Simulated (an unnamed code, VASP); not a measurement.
## Cross-check of In2O3 between VASP and the unnamed code

One calculation is typed for both programs; each brings its own data sets. How far apart do they land? The structure shown is the end of the unnamed-code relaxation below.

Program: the unnamed code. Level of theory: plane waves, with VASP 6.6.1 beside it; PBEsol. Results are calculated unless marked as measured.

## 1. The structure

Symmetry: R-3c, No. 167, trigonal system. The conventional cell has a = 5.371 Å, b = 5.371 Å, c = 13.268 Å, α = 90.00°, β = 90.00°, γ = 120.00°. Nearest to In lie 6 O at 2.04 to 2.17 Å. Nearest to O lie 4 In at 2.04 to 2.17 Å. Farther neighbours and most contacts between anions are not listed.

## 2. The unnamed code: relaxation, PBEsol

The unnamed code runs on its PAW soft_1 files.

This run makes the geometry at which the two programs are then compared.

Contents of input.yaml:

```yaml
crystal:
  lattice:
    - [2.7562973482, 1.5913490143, 4.845315334]
    - [-2.7562973482, 1.5913490143, 4.845315334]
    - [0.0, -3.1826980336, 4.8453153323]
  atoms:
    - { symbol: In, position: [0.3574280141, 0.3574280141, 0.3574280141] }
    - { symbol: In, position: [0.1425719859, 0.1425719859, 0.1425719859] }
    - { symbol: In, position: [0.6425719859, 0.6425719859, 0.6425719859] }
    - { symbol: In, position: [0.8574280141, 0.8574280141, 0.8574280141] }
    - { symbol: O, position: [0.5458356009, 0.9541643991, 0.25] }
    - { symbol: O, position: [0.25, 0.5458356009, 0.9541643991] }
    - { symbol: O, position: [0.9541643991, 0.25, 0.5458356009] }
    - { symbol: O, position: [0.4541643991, 0.0458356009, 0.75] }
    - { symbol: O, position: [0.75, 0.4541643991, 0.0458356009] }
    - { symbol: O, position: [0.0458356009, 0.75, 0.4541643991] }
kpoints:
  mp_grid: { grid: [6, 6, 6] }
scf:
  occupations: { method: fermi_dirac, width: 0.02 }
hamiltonian:
  xc: pbesol
  pseudopotentials: { kind: paw, paw: { folder: soft_1 }, xc_functional: pbe }
basis:
  ecutwfc: 600
output:
  forces: true
  stress: true
relax:
  f_tol: 0.005
  max_steps: 70
  cell: { stress_tol: 0.02, p_target: 30 }
```

On the command line:

```bash
$ dft run input.yaml --threads 4 --pin off --max-ram 10240MiB --backend cpu --events-out ev --progress --plain --runs-dir out
```

Numbers of over 12 decimals in the logs are rounded to 6 here.

The log of the run:

```text
Engine: dft, aarch64-unknown-linux-gnu
Pseudopotentials: kind: paw
Pseudopotential: In, paw, valence charge 13, recommended cutoff 420 eV (normal), soft_1/In.paw
Pseudopotential: O, paw, valence charge 6, recommended cutoff 420 eV (normal), soft_1/O.paw
Functional definition: PBEsol
  exchange = pbesol_x
  correlation = pbesol_c
Crystal: 10 atoms, lattice volume = 127.516 Å³
Basis set: ecut = 600 eV, 4201 PW (Γ), exchange–correlation on 96×96×96 points (8 copies of the dense FFT grid, shifted against one another)
Bands: 54, of which v1, the nominal top of the filled ones, is band 44 counted from 1 (43 counted from 0)
Symmetry: 12 space group operations
Space group: R-3c (ITA 167), of the structure as read, at distance tolerance 5.0e-5 Å
k-points: 32 of 216
Non-local potential: In, projectors of the file, l = 0: 2, l = 1: 2, l = 2: 2, l = 3: 1
Non-local potential: O, projectors of the file, l = 0: 2, l = 1: 2, l = 2: 1
PAW form: soft (Blöchl's): semilocal exchange-correlation on the pseudo side does not see the compensation charge
PAW frozen core: In, regenerated for the run's functional, and the local potential with it (the file was generated under x = pbe(κ = 0.804, μ = 0.219515), c = pbe(β = 0.066725))
PAW frozen core: O, regenerated for the run's functional, and the local potential with it (the file was generated under x = pbe(κ = 0.804, μ = 0.219515), c = pbe(β = 0.066725))
PAW one-centre angular grid: In, 590 points (default); XC on 64 Gauss nodes
PAW one-centre angular grid: O, 110 points (default); XC on 64 Gauss nodes
Initial density: superposition of atomic densities (chi_scale 0.1, normalization cell, long waves kept (reshape's long-wave potential 0.00 eV rms))
Initial wavefunctions: pseudopotential atomic-orbital guess
Functional: x = pbesol(κ = 0.804, μ = 0.123457), c = pbesol(β = 0.046)
SCF iter   1: F=—  HF=-25468.777457 eV  |F-HF|=—  |Δ(HF+E_count)|=         —  Δρ=6.25e-2  dr2=3.21e0  ethr=3.10e-3  ⟨swp⟩=6.3  Hψ=6724  notcnv=0  defer=1
preconditioner: auto → Resta (q_TF=auto, 2.565 Å⁻¹)  ε∞=4.4  [insulator: Δε(μ)=1.189 eV  Ē_g=16.655 eV  σ=0.020 eV  W_gap=1.00  n_scr=32 (ndim 8)  ℏωp=30.8 eV  f_vac=0.000  D(μ)=0.00/eV (n_scr^D=0)  ε∞_Penn≈4.4]
SCF iter   2: F=—  HF=-25468.125532 eV  |F-HF|=—  |Δ(HF+E_count)|=   6.52e-1  Δρ=3.08e-2  dr2=9.02e-1  ethr=3.10e-3  ⟨swp⟩=3.0  Hψ=2828  notcnv=0  defer=148
SCF iter   3: F=—  HF=-25467.880972 eV  |F-HF|=—  |Δ(HF+E_count)|=   2.45e-1  Δρ=4.70e-3  dr2=3.09e-2  ethr=1.03e-3  ⟨swp⟩=3.2  Hψ=3046  notcnv=0  defer=148
SCF iter   4: F=—  HF=-25467.882412 eV  |F-HF|=—  |Δ(HF+E_count)|=   1.44e-3  Δρ=1.35e-3  dr2=2.65e-3  ethr=3.51e-5  ⟨swp⟩=3.0  Hψ=3085  notcnv=0  defer=148
SCF iter   5: F=—  HF=-25467.883972 eV  |F-HF|=—  |Δ(HF+E_count)|=   1.56e-3  Δρ=2.09e-4  dr2=7.74e-5  ethr=3.02e-6  ⟨swp⟩=2.0  Hψ=2303  notcnv=0  defer=148
SCF iter   6: F=—  HF=-25467.883958 eV  |F-HF|=—  |Δ(HF+E_count)|=   1.35e-5  Δρ=6.99e-5  dr2=5.70e-6  ethr=8.79e-8  ⟨swp⟩=2.0  Hψ=2930  notcnv=0  defer=148
SCF iter   7: F=—  HF=-25467.883960 eV  |F-HF|=—  |Δ(HF+E_count)|=   1.41e-6  Δρ=1.78e-5  dr2=3.98e-7  ethr=6.47e-9  ⟨swp⟩=2.0  Hψ=2953  notcnv=0  defer=148
SCF iter   8: F=-25467.883960 eV  HF=-25467.883960 eV  |F-HF|=1.11e-8  |Δ(HF+E_count)|=   2.46e-7  Δρ=3.79e-6  dr2=1.88e-8  ethr=1.14e-10  ⟨swp⟩=4.2  Hψ=6037  notcnv=0
SCF 1 converged in 8 iterations: F = -25467.883960 eV  dr2 = 1.88e-8
  greatest PAW one-centre occupation: 0.990 electrons in one spin orbital (limit 2), on the In atom at site 2 (counted from 0), in its partial waves of l = 2
relax step   1: F+E_penalty+E_count = -25467.88395978 eV  Δ(F+E_penalty+E_count) = +0.000e0 eV  max|allowed force component| = 2.640e-4 eV/Å  Δτ_max = 0.0000 Å  P = -0.003 GPa  Ω = 127.516 Å³  (8 SCF iters, dr2 threshold 1.00e-7 eV, accepted)
[...]
relax step   6: F+E_penalty+E_count = -25466.44483849 eV  Δ(F+E_penalty+E_count) = +2.400e-3 eV  max|allowed force component| = 5.309e-3 eV/Å  Δτ_max = 0.0009 Å  P = +30.017 GPa  Ω = 110.507 Å³  energy of the carried Pulay correction = +1.712e-3 eV  (6 SCF iters, dr2 threshold 5.88e-8 eV, accepted)
[...]
relax step   7: F+E_penalty+E_count = -25466.44488542 eV  Δ(F+E_penalty+E_count) = -4.693e-5 eV  max|allowed force component| = 6.378e-5 eV/Å  Δτ_max = 0.0004 Å  P = +30.001 GPa  Ω = 110.507 Å³  energy of the carried Pulay correction = +1.712e-3 eV  (6 SCF iters, dr2 threshold 1.76e-9 eV, accepted)
[...]
relax step   8: F+E_penalty+E_count = -25466.44372228 eV  Δ(F+E_penalty+E_count) = +1.163e-3 eV  max|allowed force component| = 8.803e-5 eV/Å  Δτ_max = 0.0000 Å  P = +29.994 GPa  Ω = 110.507 Å³  stress off target by 1.02e-2 GPa  SCF on the basis re-selected at this cell (its energy is not comparable with the rows above)  (9 SCF iters)
basis re-selected at this cell: Δ(F+E_penalty+E_count) = +1.163e-3 eV, ΔP = -0.007 GPa vs the last step (what re-selecting the basis moved, of the pressure what is left beyond the Pulay correction that the steps carried, after the strain that the cell walked since its last selection, with what the two solves' SCF thresholds leave and, on support functions, any second-order correction that the steps lacked; it is no measure of the basis error at this ecutwfc). The dense FFT grid was sized anew with the basis: this SCF ran on 45×45×45 points, the steps before it on 48×48×48, so part of this shift can come from that change (see relax.cell in the input reference). [rest of the remark cut]
SCF converged after 9 iterations
Free energy (F): -25466.443722 eV
Harris-Foulkes:  -25466.443722 eV  (|F-HF|=0.00e0)
Internal energy: -25466.443722 eV  (E = F + TS)
E sigma→0 (E₀):  -25466.443722 eV
Fermi energy:    12.101714 eV
--- Per-component energies (eV) ---
  E_band       = 217.507368
  E_kinetic    = 1921.639597
  E_local      = -5034.681054  (includes V_loc(G=0)·N_el)
  E_nonlocal   = 1645.873095
  E_hartree    = 1995.345270
  E_xc         = -992.915393
  E_vxc        = -907.240267  (∫ρ·V_xc dr)
  E_paw        = -17516.591751  (= ΣΔE_a)
  E_vpaw       = -1398.775506  (= ΣTr[D̂ρ^β])
  E_aug_tail   = 0.000963  (compensation charges beyond the density's cutoff)
  E_ewald      = -7486.269791
  E_core_change = 1.155341  (= ΣΔE_core)
  E_smearing   = -0.000000  (= −TS)
  E_closure    = -0.000000  (closes the sum)
  Σ components = -25466.443722   (vs F -25466.443722, Δ=0.00e0)
--- Forces (eV/Å), atoms counted from 1 ---
  atom   1  In     0.00000000     0.00000000    -0.00008803
  atom   2  In     0.00000000    -0.00000000     0.00008803
  atom   3  In    -0.00000000    -0.00000000     0.00008803
  atom   4  In    -0.00000000     0.00000000    -0.00008803
  atom   5  O     -0.00002320     0.00000000    -0.00000000
  atom   6  O      0.00001160    -0.00002009    -0.00000000
  atom   7  O      0.00001160     0.00002009     0.00000000
  atom   8  O      0.00002320    -0.00000000     0.00000000
  atom   9  O     -0.00001160     0.00002009     0.00000000
  atom  10  O     -0.00001160    -0.00002009    -0.00000000
  max |Σ_I F_I| component: 1.85e-17 eV/Å
--- Stress (GPa, compression-positive) ---
       29.995757       0.000000      -0.000000
        0.000000      29.995757       0.000000
       -0.000000       0.000000      29.989848
  P = ⅓ Tr σ = 29.9938 GPa (299.938 kbar)
--- Relaxed structure (7 steps of the walk, 7 accepted, 1 SCFs on fresh bases) ---
  F+E_penalty+E_count = -25466.44372228 eV   max|allowed force component| = 8.803e-5 eV/Å   (the final SCF, on the basis selected at the relaxed cell)
  cell:  # Å, volume = 110.5068 Å³
    - [2.685673, 1.550574, 4.422746]
    - [-2.685673, 1.550574, 4.422746]
    - [0, -3.101149, 4.422746]
  atoms:
    - { symbol: In, position: [0.363832, 0.363832, 0.363832] }
    - { symbol: In, position: [0.136168, 0.136168, 0.136168] }
    - { symbol: In, position: [0.636168, 0.636168, 0.636168] }
    - { symbol: In, position: [0.863832, 0.863832, 0.863832] }
    - { symbol: O, position: [0.541331, 0.958669, 0.250000] }
    - { symbol: O, position: [0.250000, 0.541331, 0.958669] }
    - { symbol: O, position: [0.958669, 0.25, 0.541331] }
    - { symbol: O, position: [0.458669, 0.041331, 0.75] }
    - { symbol: O, position: [0.750000, 0.458669, 0.041331] }
    - { symbol: O, position: [0.041331, 0.750000, 0.458669] }
```

Together with a second run for the bands (not shown), it took 43 s on 4 threads of Arm Neoverse V2, shared host.

## 3. VASP: single point, PBEsol

The same cell, functional, mesh and smearing now go to VASP, with its own data sets.

Lines of VASP's logs that name or quote its potential files are left out.

Contents of INCAR:

```
SYSTEM = In2O3
PREC = Accurate
ENCUT = 600
EDIFF = 1E-06
NELM = 120
ISMEAR = -1
SIGMA = 0.02
LREAL = .FALSE.
ALGO = Normal
GGA = PS
NBANDS = 54
LORBIT = 11
LWAVE = .FALSE.
LCHARG = .FALSE.
ISIF = 2
LASPH = .TRUE.
GGA_COMPAT = .FALSE.
EFERMI = MIDGAP
KPAR = 2
```

Contents of POSCAR:

```
In2O3
1.0
    2.6856733909      1.5505742536      4.4227464245
   -2.6856733909      1.5505742536      4.4227464245
    0.0000000000     -3.1011485119      4.4227464229
In O
4 6
Direct
    0.3638318890      0.3638318890      0.3638318890
    0.1361681110      0.1361681110      0.1361681110
    0.6361681110      0.6361681110      0.6361681110
    0.8638318890      0.8638318890      0.8638318890
    0.5413306758      0.9586693242      0.2500000000
    0.2500000000      0.5413306758      0.9586693242
    0.9586693242      0.2500000000      0.5413306758
    0.4586693242      0.0413306758      0.7500000000
    0.7500000000      0.4586693242      0.0413306758
    0.0413306758      0.7500000000      0.4586693242
```

Contents of KPOINTS:

```
Automatic mesh
0
Gamma
6 6 6
0 0 0
```

Potentials, in the order of the species: In_d and O (PBE family, release 64).

On the command line:

```bash
$ mpirun -np 2 vasp_std
```

The log of the run:

```text
[banner, memory and clock lines left out]
running    2 mpi-ranks, on    1 nodes
 distrk:  each k-point on    1 cores,    2 groups
 distr:  one band on    1 cores,    1 groups

 POSCAR found type information on POSCAR InO
 POSCAR found :  2 types and      10 ions
|                                                                             |
|               ----> ADVICE to this user running VASP <----                  |
|                                                                             |
|     You enforced a specific xc type in the INCAR file but a different       |
|     [... a line on the potential file left out ...]
|     I HOPE YOU KNOW WHAT YOU ARE DOING!                                     |
|                                                                             |

 LDA part: xc-table for (Slater+PW92), standard interpolation
 POSCAR, INCAR and KPOINTS ok, starting setup
 FFT: planning ... GRIDC
 FFT: planning ... GRID_SOFT
 FFT: planning ... GRID
 WAVECAR not read
 entering main loop
       N       E                     dE             d eps       ncg     rms          rms(c)
DAV:   1     0.137420643808E+04    0.13742E+04   -0.45087E+04  3586   0.270E+03
DAV:   2     0.226196038864E+03   -0.11480E+04   -0.10992E+04  3560   0.726E+02
DAV:   3    -0.435286755055E+02   -0.26972E+03   -0.26147E+03  3736   0.297E+02
DAV:   4    -0.668546129544E+02   -0.23326E+02   -0.23117E+02  4712   0.940E+01
DAV:   5    -0.672968343596E+02   -0.44222E+00   -0.44106E+00  4504   0.142E+01    0.251E+01
DAV:   6    -0.577846410795E+02    0.95122E+01   -0.32275E+01  5408   0.689E+01    0.185E+01
DAV:   7    -0.579780361720E+02   -0.19340E+00   -0.39857E+00  3954   0.109E+01    0.496E+00
DAV:   8    -0.579020164880E+02    0.76020E-01   -0.26357E-01  5410   0.420E+00    0.210E+00
DAV:   9    -0.578755126913E+02    0.26504E-01   -0.48645E-02  5680   0.315E+00    0.334E-01
DAV:  10    -0.578746759649E+02    0.83673E-03   -0.10437E-02  5028   0.108E+00    0.138E-01
DAV:  11    -0.578748757436E+02   -0.19978E-03   -0.12241E-03  5114   0.237E-01    0.686E-02
DAV:  12    -0.578749220896E+02   -0.46346E-04   -0.35226E-04  5256   0.143E-01    0.366E-02
DAV:  13    -0.578749037656E+02    0.18324E-04   -0.83412E-05  4986   0.891E-02    0.391E-03
DAV:  14    -0.578749041153E+02   -0.34977E-06   -0.53223E-06  3512   0.139E-02
   1 F= -.57874904E+02 E0= -.57874904E+02  d E =-.241583E-21
```

OUTCAR, selected parts (step 3):

```text
ion  position               nearest neighbor table
   1  0.364  0.364  0.364-   9 2.04   8 2.04  10 2.04   7 2.17   6 2.17   5 2.17   2 3.02   3 3.21
                             3 3.21   3 3.21   2 3.40   2 3.40   2 3.40   3 3.61   4 3.81   4 3.81
   2  0.136  0.136  0.136-  10 2.04   8 2.04   9 2.04   6 2.17   7 2.17   5 2.17   1 3.02   4 3.21
                             4 3.21   4 3.21   1 3.40   1 3.40   1 3.40   4 3.61   3 3.81   3 3.81
   3  0.636  0.636  0.636-   6 2.04   5 2.04   7 2.04  10 2.17   9 2.17   8 2.17   4 3.02   1 3.21
                             1 3.21   1 3.21   4 3.40   4 3.40   4 3.40   1 3.61   2 3.81   2 3.81
   4  0.864  0.864  0.864-   7 2.04   5 2.04   6 2.04   9 2.17  10 2.17   8 2.17   3 3.02   2 3.21
                             2 3.21   2 3.21   3 3.40   3 3.40   3 3.40   2 3.61   1 3.81   1 3.81
   5  0.541  0.959  0.250-   3 2.04   4 2.04   1 2.17   2 2.17
   6  0.250  0.541  0.959-   3 2.04   4 2.04   2 2.17   1 2.17
   7  0.959  0.250  0.541-   4 2.04   3 2.04   1 2.17   2 2.17
   8  0.459  0.041  0.750-   1 2.04   2 2.04   3 2.17   4 2.17
   9  0.750  0.459  0.041-   1 2.04   2 2.04   4 2.17   3 2.17
  10  0.041  0.750  0.459-   2 2.04   1 2.04   3 2.17   4 2.17

  LATTYP: Found a trigonal (rhomboedric) cell.
 ALAT       =     5.4016486385
 COS(alpha) =     0.5055940077

 Subroutine GETGRP returns: Found 12 space group operations
 (whereof  6 operations were pure point group operations)

The static configuration has the point symmetry S_6 .
 The point group associated with its full space group is D_3d.

 Found     32 irreducible k-points:

   k-points           NKPTS =     32   k-points in BZ     NKDIM =     32   number of bands    NBANDS=     54

   dimension x,y,z NGX =    48 NGY =   48 NGZ =   48
   dimension x,y,z NGXF=    96 NGYF=   96 NGZF=   96

   ENCUT  =  600.0 eV  44.10 Ry    6.64 a.u.  10.79 10.79 10.79*2*pi/ulx,y,z

   NELECT =      88.0000    total number of electrons

 k-points in reciprocal lattice and weights: Automatic mesh
   0.00000000  0.00000000  0.00000000       0.005
   0.16666667 -0.00000000  0.00000000       0.028
   0.33333333 -0.00000000  0.00000000       0.028
   0.50000000 -0.00000000  0.00000000       0.014
   0.16666667  0.16666667  0.00000000       0.028
   0.33333333  0.16666667  0.00000000       0.056
   0.50000000  0.16666667  0.00000000       0.056
  -0.33333333  0.16666667  0.00000000       0.056
  -0.16666667  0.16666667  0.00000000       0.028
[...]
-0.33333333  0.50000000  0.33333333       0.028
   0.50000000  0.50000000  0.50000000       0.005

 average (electrostatic) potential at core
       1 -90.8730       2 -90.8730       3 -90.8730       4 -90.8730       5 -66.1115
       6 -66.1115       7 -66.1115       8 -66.1115       9 -66.1115      10 -66.1115

 E-fermi :   8.1857

 k-point     1 :       0.0000    0.0000    0.0000
  band No.  band energies     occupation
    ...
     40       6.8695      2.00000
     41       6.9719      2.00000
     42       6.9719      2.00000
     43       7.2541      2.00000
     44       7.2541      2.00000
     45       9.0854      0.00000
     46      12.9133      0.00000
     47      14.3296      0.00000
     48      14.6309      0.00000
     49      16.9941      0.00000
    ...

 k-point     2 :       0.1667   -0.0000    0.0000
  band No.  band energies     occupation
    ...
     40       6.8523      2.00000
     41       6.9906      2.00000
     42       7.0762      2.00000
     43       7.0778      2.00000
     44       7.2155      2.00000
     45       9.9102      0.00000
     46      13.2919      0.00000
     47      14.1111      0.00000
     48      14.4959      0.00000
     49      16.3926      0.00000
    ...

 k-point     3 :       0.3333   -0.0000    0.0000
  band No.  band energies     occupation
    ...
     40       6.6013      2.00000
     41       6.7408      2.00000
     42       6.8064      2.00000
     43       7.1174      2.00000
     44       7.2859      2.00000
     45      11.3461      0.00000
     46      13.5206      0.00000
     47      14.0084      0.00000
     48      14.1433      0.00000
     49      15.7615      0.00000
    ...

  Total       21.2266662     21.2266662     21.0823253      0.0000000     -0.0000000      0.0000000
  in kB      307.7537242    307.7537242    305.6610045      0.0000000     -0.0000000      0.0000000
  external PRESSURE =     307.0561510 kB  Pullay stress =       0.0000000 kB

  energy-cutoff  :      600.00
  volume of cell :      110.51
      direct lattice vectors                 reciprocal lattice vectors
     2.685673391  1.550574254  4.422746424     0.186173048  0.107487059  0.075367950
    -2.685673391  1.550574254  4.422746424    -0.186173048  0.107487059  0.075367950
     0.000000000 -3.101148512  4.422746423     0.000000000 -0.214974118  0.075367950

 POSITION                                       TOTAL-FORCE (eV/Angst)
 -----------------------------------------------------------------------------------
      0.00000     -0.00000      4.82741         0.000000     -0.000000      0.012415
      0.00000     -0.00000      1.80671         0.000000      0.000000     -0.012415
      0.00000     -0.00000      8.44083         0.000000      0.000000     -0.012415
      0.00000     -0.00000     11.46153         0.000000     -0.000000      0.012415
     -1.12084      1.55057      7.73981         0.002337      0.000000     -0.000000
     -0.78242     -1.74596      7.73981        -0.001169      0.002024      0.000000
      1.90325      0.19538      7.73981        -0.001169     -0.002024     -0.000000
      1.12084     -1.55057      5.52843        -0.002337     -0.000000     -0.000000
      0.78242      1.74596      5.52843         0.001169     -0.002024     -0.000000
     -1.90325     -0.19538      5.52843         0.001169      0.002024      0.000000
 -----------------------------------------------------------------------------------
    total drift:                               -0.000000     -0.000000     -0.000000

  FREE ENERGIE OF THE ION-ELECTRON SYSTEM (eV)
  ---------------------------------------------------
  free  energy   TOTEN  =       -57.8749041153 eV

  energy  without entropy=      -57.8749041153  energy(sigma->0) =      -57.87490412

 total charge
# of ion       s       p       d       tot
------------------------------------------
    1        0.679   0.804  10.145  11.628
    2        0.679   0.804  10.145  11.628
    3        0.679   0.804  10.145  11.628
    4        0.679   0.804  10.145  11.628
    5        1.558   3.508   0.000   5.066
    6        1.558   3.508   0.000   5.066
    7        1.558   3.508   0.000   5.066
    8        1.558   3.508   0.000   5.066
    9        1.558   3.508   0.000   5.066
   10        1.558   3.508   0.000   5.066
--------------------------------------------------
tot         12.065  24.264  40.582  76.911

[... 3 further parts left out ...]
```

The PAW data sets were made with PBE, which is usual practice but a small mismatch for other functionals.

## 4. Differences

Known differences besides the potentials themselves: the unnamed code makes its cores anew for this functional, VASP keeps those of its PBE data sets; the unnamed code's pressure holds a Pulay correction, VASP's none. Total energies have different zeros and are not compared.

Compared:

| quantity | unnamed code | VASP | difference |
| --- | --- | --- | --- |
| pressure (GPa) | 29.99 | 30.71 | -0.71 |
| gap on the k mesh (eV) | 1.807 | 1.800 | +0.007 |

The largest component of a force difference here is 12 meV/Å. A gap on the mesh is an upper bound, since the band edges may lie between its points.

## 5. Results

```json
{"difference in gap on the k mesh (single point, PBEsol)": "0.0072 eV", "difference in pressure (single point, PBEsol)": "-0.71 GPa"}
```

**Reading.** The difference in pressure is -0.71 GPa (single point, PBEsol), within the 1 GPa picked in this series as the mark of a large difference. Such differences can come from data sets, numerical settings and the points named under the comparisons, not from the functional's error against experiment.

[Lines on the potential files, build, host, timing and source positions are cut from VASP's logs without a mark.]

[Logs are printed without paths, hosts, clocks, repeated set-up lines and the standing remarks that a program may print on its own settings, such as how far it seeks lower states.]

[Hosts, paths, dates, database ids (printed as entryN), source tags and the programs' standing remarks are cut or masked in the printed files.]

[VASP runs that did not converge can be left out without a line of their own.]
